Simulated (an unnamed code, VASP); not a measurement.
**Cross-check of VSe2 between VASP and the unnamed code**

One calculation is typed for both programs; each brings its own data sets and cutoff. How far apart do they land? The cell is taken from a series of VASP runs on this material, whose earlier steps may have relaxed, scaled or displaced it; both programs get it as it stands.

Method: plane waves, with VASP 6.6.1 beside it; zone-centre phonons at PBEsol with D3(BJ), DFT+U, in the unnamed code.

**1. The structure**

Symmetry: P-3m1, No. 164, trigonal system. Conventional cell: a = 3.385 Å, b = 3.385 Å, c = 5.642 Å, α = 90.00°, β = 90.00°, γ = 120.00°. Nearest to Se lie 3 V at 2.48 Å. Nearest to V lie 6 Se at 2.48 Å. Farther neighbours and most contacts between anions are not listed.

**2. The unnamed code: zone-centre phonons, PBEsol with D3(BJ), DFT+U**

The unnamed code runs on its default PAW (the set named soft_2) files.

Second derivatives magnify differences that forces hide, and they need a tight electronic threshold.

Input file input.yaml:

```yaml
crystal:
  lattice:
    - [3.3852661968, 0.0, 0.0]
    - [-1.6926330985, 2.931726525, 0.0]
    - [0.0, 0.0, 5.6424553855]
  atoms:
    - { symbol: Se, position: [0.3333333333, 0.6666666667, 0.2710664874] }
    - { symbol: Se, position: [0.6666666667, 0.3333333333, 0.7289335126] }
    - { symbol: V, position: [0.0, 0.0, 0.0], spin: 2.0 }
hamiltonian:
  xc: pbesol
  pseudopotentials: { kind: paw }
  dispersion: d3bj
  hubbard: { sites: [{ species: V, l: d, u_eff: 3.25 }] }
magnetization:
  spin_polarized: true
kpoints:
  mp_grid: { grid: [12, 12, 6] }
scf:
  occupations: { method: gaussian, width: 0.05 }
phonons:
  method: dfpt
  qpoints: [[0, 0, 0]]
```

Started as:

```
$ dft run input.yaml --threads 4 --pin off --max-ram 9216MiB --backend cpu --events-out ev --progress --plain --runs-dir out
```

Numbers of over 12 decimals in the logs are rounded to 6 here.

The program printed:

```text
Se: projections on atomic orbitals take those of the free atom [Ar] 3d10 4s2 4p4, of charge +0.00 (hamiltonian.pseudopotentials.projection_atoms); the dataset's partial waves leave at most 2.3e-6 of an orbital's norm unspanned inside its sphere
V: projections on atomic orbitals take those of the free atom [Ne] 3s2 3p6 3d3 4s2, of charge +0.00 (hamiltonian.pseudopotentials.projection_atoms); the dataset's partial waves leave at most 5.8e-7 of an orbital's norm unspanned inside its sphere
Engine: dft, aarch64-unknown-linux-gnu
Pseudopotentials: kind: paw
Pseudopotential: Se, paw, valence charge 16, recommended cutoff 420 eV (normal), Se.paw
Pseudopotential: V, paw, valence charge 13, recommended cutoff 420 eV (normal), V.paw
Functional definition: PBEsol
  exchange = pbesol_x
  correlation = pbesol_c
Crystal: 3 atoms, lattice volume = 56.000 Å³
Basis set: ecut = 420 eV, 1099 PW (Γ), exchange–correlation on 48×48×80 points (8 copies of the dense FFT grid, shifted against one another)
Bands: 29, of which v1, the nominal top of the filled ones, is band 23 counted from 1 (22 counted from 0)
Symmetry: 12 space group operations
Space group: P-3m1 (ITA 164), of the structure as read, at distance tolerance 3.8e-5 Å
Magnetic group: BNS 164.85 (UNI 1315), of the structure as read, at distance tolerance 3.8e-5 Å
k-points: 100 of 864
Non-local potential: Se, projectors of the file, l = 0: 2, l = 1: 2, l = 2: 3, l = 3: 1
Non-local potential: V, projectors of the file, l = 0: 3, l = 1: 2, l = 2: 3, l = 3: 1
PAW form: soft (Blöchl's): semilocal exchange-correlation on the pseudo side does not see the compensation charge
PAW frozen core: Se, regenerated for the run's functional, and the local potential with it (the file was generated under x = pbe(κ = 0.804, μ = 0.219515), c = pbe(β = 0.066725))
PAW frozen core: V, regenerated for the run's functional, and the local potential with it (the file was generated under x = pbe(κ = 0.804, μ = 0.219515), c = pbe(β = 0.066725))
PAW one-centre angular grid: Se, 590 points (default); XC on 64 Gauss nodes
PAW one-centre angular grid: V, 590 points (default); XC on 64 Gauss nodes
Initial density: superposition of atomic densities (chi_scale 0.1, normalization cell, long waves kept (reshape's long-wave potential 0.04 eV rms))
Starting moments: Σ|m| = 2 μB on 1 of 3 sites
Initial wavefunctions: pseudopotential atomic-orbital guess
Functional: x = pbesol(κ = 0.804, μ = 0.123457), c = pbesol(β = 0.046)
SCF 1 converged in 25 iterations: F = -13733.738006 eV  dr2 = 5.19e-8
  greatest PAW one-centre occupation: 1.000 electrons in one spin orbital (limit 2), on the Se atom at site 1 (counted from 0), in its partial waves of l = 2
Initial density: handed on by an earlier stage of this run
Starting moments: Σ|m| = 2 μB on 1 of 3 sites; this step starts from the density that it was given
Initial wavefunctions: those handed on with the density
SCF 2 converged in 11 iterations: F = -13733.847560 eV  dr2 = 2.98e-10
Symmetry: 4 space group operations
k-points: 242 of 864
Initial density: read from a saved state, or passed on in memory by an earlier SCF of this step, an earlier step, the calling program or the single point that the run made first
Initial wavefunctions: those read from a saved state, or passed on in memory by an earlier step or the calling program
k-points: 242 of 864 (irreducible under 2 space group operations, time reversal used)
Stability of the state it starts from, as read at its close in the collinear treatment: not read negative (a value of 1 − χ₀K of 0.47, by a stability probe under the symmetry group of the SCF that read it); nothing settles its magnetic order
iter 1 solved again at ethr=6.34e-8 eV; its pass at ethr=3.10e-3 eV (dr2=2.85e-5 eV) is discarded
SCF iter   1: F=—  HF=-13733.847561 eV  |F-HF|=—  |Δ(HF+E_count)|=         —  Δρ=3.54e-7 (↑3.54e-7 ↓3.42e-7)  dr2=4.01e-10  dr2_m=2.35e-12  M=1.358 μB ∫|m|=2.377 μB  β_m=0.30  ethr=6.34e-8  ⟨swp⟩=3.0  Hψ=87287  notcnv=0
eigensolver tolerance schedule: the retry pair's looser diagonalisation over-reported the residual by 71240.79 of it (diagonalisation noise at an unbounded share of the residual, at the tolerance the schedule requests for it); recorded, not acted on — ethr = c·dr2/N_el stays at c = 1.0e-1
preconditioner: auto → Kerker (q_TF=auto, 2.631 Å⁻¹)  [metal: Δε(μ)=0.005 eV  Ē_g=9.210 eV  σ=0.050 eV  W_gap=0.06  n_scr=22 (ndim 8)  ℏωp=20.5 eV  f_vac=0.009  D(μ)=1.58/eV (n_scr^D=10)]
spin=Collinear: Kerker preconditioning applied to the charge; magnetization (m = ρ↑ − ρ↓) channel mixes plain (no charge-response kernel on spin).
SCF iter   2: F=—  HF=-13733.847560 eV  |F-HF|=—  |Δ(HF+E_count)|=   9.87e-7  Δρ=2.76e-7 (↑2.76e-7 ↓2.48e-7)  dr2=2.39e-10  dr2_m=3.04e-12  M=1.358 μB ∫|m|=2.377 μB  β_m=0.35  ethr=1.00e-12  ⟨swp⟩=3.0  Hψ=32551  notcnv=0
SCF iter   3: F=—  HF=-13733.847560 eV  |F-HF|=—  |Δ(HF+E_count)|=  5.46e-12  Δρ=2.05e-7 (↑2.05e-7 ↓1.95e-7)  dr2=1.43e-10  dr2_m=1.34e-12  M=1.358 μB ∫|m|=2.377 μB  β_m=0.67  ethr=1.00e-12  ⟨swp⟩=1.0  Hψ=14036  notcnv=0
SCF iter   4: F=—  HF=-13733.847560 eV  |F-HF|=—  |Δ(HF+E_count)|=  1.09e-11  Δρ=6.62e-8 (↑6.13e-8 ↓6.62e-8)  dr2=1.11e-11  dr2_m=9.98e-14  M=1.358 μB ∫|m|=2.377 μB  β_m=0.82  ethr=1.00e-12  ⟨swp⟩=1.1  Hψ=14103  notcnv=0
SCF iter   5: F=—  HF=-13733.847560 eV  |F-HF|=—  |Δ(HF+E_count)|=  5.46e-12  Δρ=7.83e-8 (↑7.83e-8 ↓4.81e-8)  dr2=1.26e-11  dr2_m=2.61e-13  M=1.358 μB ∫|m|=2.377 μB  β_m=0.90  ethr=1.00e-12  ⟨swp⟩=4.0  Hψ=48717  notcnv=0
SCF iter   6: F=-13733.847560 eV  HF=-13733.847560 eV  |F-HF|=3.64e-12  |Δ(HF+E_count)|=    0.00e0  Δρ=1.72e-8 (↑1.53e-8 ↓1.72e-8)  dr2=7.60e-13  dr2_m=3.41e-14  M=1.358 μB ∫|m|=2.377 μB  ethr=1.00e-12  ⟨swp⟩=3.0  Hψ=51589  notcnv=0
SCF 3 converged in 6 iterations: F = -13733.847560 eV  dr2 = 7.60e-13
DFPT response loops at Γ: preconditioner auto → Kerker (q_TF=auto, 2.631 Å⁻¹) (partly filled bands, converged f_vac=0.009); β = 1.00, the filter's whole step (`scf.mixing.beta` (0.30) is not read by the response loops under this deck's `scf.mixing.preconditioner`; to damp them name `kerker` or `kerker_dos`, under which they read `scf.mixing.beta`, and type it under 1.00, their step now; both keys bind the ground state too); Broyden in place of MSR1
SCF converged after 6 iterations
Magnetization: 1.3577 μB (23.1788 up, 21.8212 down)
Absolute magnetization: 2.3522 μB (∫|ρ↑−ρ↓|, with the PAW one-centre terms)
Spin contamination: 0.2871 ħ² per cell (⟨S²⟩ above its minimum at these occupations)
Per-site moments (μB) at R_I (Å): [(-0.183027, 1.023742), (-0.183027, 1.023742), (1.605302, 1.023742)]
Free energy (F): -13733.847560 eV
Harris-Foulkes:  -13733.847560 eV  (|F-HF|=3.64e-12)
Internal energy: -13733.845590 eV  (E = F + TS)
E sigma→0 (E₀):  -13733.846575 eV
Entropy (-TS):   -0.001971 eV (-0.657 meV/atom)
Fermi energy:    11.513082 eV
--- Per-component energies (eV) ---
  E_band       = -869.395920
  E_kinetic    = 575.137906
  E_local      = -5517.769979  (includes V_loc(G=0)·N_el)
  E_nonlocal   = -1227.393711
  E_hartree    = 2713.305783
  E_xc         = -337.202450
  E_vxc        = -362.403544  (∫ρ·V_xc dr)
  E_hubbard    = 2.646431  (on-site DFT+U / exact-exchange correction)
  E_vhub       = -0.869119  (the Hubbard potential's part of the band-sum identity)
  E_paw        = -4822.983660  (= ΣΔE_a)
  E_vpaw       = 237.291813  (= ΣTr[D̂ρ^β])
  E_aug_tail   = -0.000846  (compensation charges beyond the density's cutoff)
  E_ewald      = -5120.479619
  E_disp       = -1.272026  (pairwise vdW)
  E_core_change = 2.166580  (= ΣΔE_core)
  E_smearing   = -0.001971  (= −TS)
  E_closure    = -0.000000  (closes the sum)
  Σ components = -13733.847560   (vs F -13733.847560, Δ=0.00e0)
--- Band table (eV; the first three rows and the last of 484) ---
  k-point 0 ↑: bands = [... 19 lower, 10.0601, 10.0601, 11.9320, 12.5635, 12.7058, 12.7058, 14.7404, 14.7404, ... 2 higher]
  k-point 1 ↑: bands = [... 19 lower, 10.0563, 10.0563, 11.2248, 12.5807, 12.5807, 12.6683, 14.9044, 14.9044, ... 2 higher]
  k-point 2 ↑: bands = [... 19 lower, 9.8316, 10.0492, 10.0492, 12.3643, 12.3643, 12.7256, 15.2055, 15.2055, ... 2 higher]
  k-point 241 ↓: bands = [... 19 lower, 8.6959, 9.8021, 9.9673, 13.9064, 14.4553, 15.1257, 15.3360, 15.8626, ... 2 higher]
Occupation matrices written to <dir>
--- Phonons (Γ-DFPT): 4 representative perturbations + reference, on 242 of 864 k-points (Σ response iterations 37) ---
  k mesh reduced under 2 symmetry operations, with k and −k counted as one. Each operation leaves every solved perturbation unchanged. A smaller set is not considered because the run has a Hubbard term
  ASR residual: 4.800e-5 → 0.000e0 eV/Å²; symmetrization residual: 1.824e-5 eV/Å²
  pairwise dispersion correction: d3bj (s6 = 1.0, s8 = 2.9491, a1 = 0.4466, a2_bohr = 6.1742), with the weights of each atom's references fixed at the reference crystal's, and the forces and stress that the weights' published response gives there kept as a pressure on the atom's counted neighbours (hamiltonian.dispersion)
  ASR residual per site (eV/Å²): 3.46e-5 3.46e-5 4.80e-5
  Γ frequencies (cm⁻¹): 0.00 0.00 0.00 141.64 141.64 208.61 231.81 231.81 305.71
  non-analytic LO–TO correction: not included (Born effective charges unavailable; polar crystals: no LO–TO splitting at Γ)
--- Phonons (arbitrary-q DFPT): 1 explicit q-point ---
  q = [0, 0, 0] (of the zone-centre solve; hermiticity 2.75e-6, symmetrization 1.58e-7): -0.00 0.00 0.00 141.64 141.64 208.61 231.81 231.81 305.71
  sum rule: each row above includes the acoustic sum rule's correction from the zone centre's row sums; it moved no ω² by more than (0.51 cm⁻¹)²
```

The job ended after 4.1 min (4 threads of Arm Neoverse V1, shared host; peak memory 2.2 GiB; 15 min of CPU time).

Reading the cycles: dr2 is the Hartree energy of the density residual (eV), the measure of convergence; HF is the Harris–Foulkes estimate of the energy, which meets the free energy F at convergence.

[end of part 1 of 2]

[Lines on the potential files, build, host, timing and source positions are cut from VASP's logs without a mark.]

[Logs are printed without paths, hosts, clocks, repeated set-up lines and the standing remarks that a program may print on its own settings, such as how far it seeks lower states.]

[Hosts, paths, dates, database ids (printed as entryN), source tags and the programs' standing remarks are cut or masked in the printed files.]
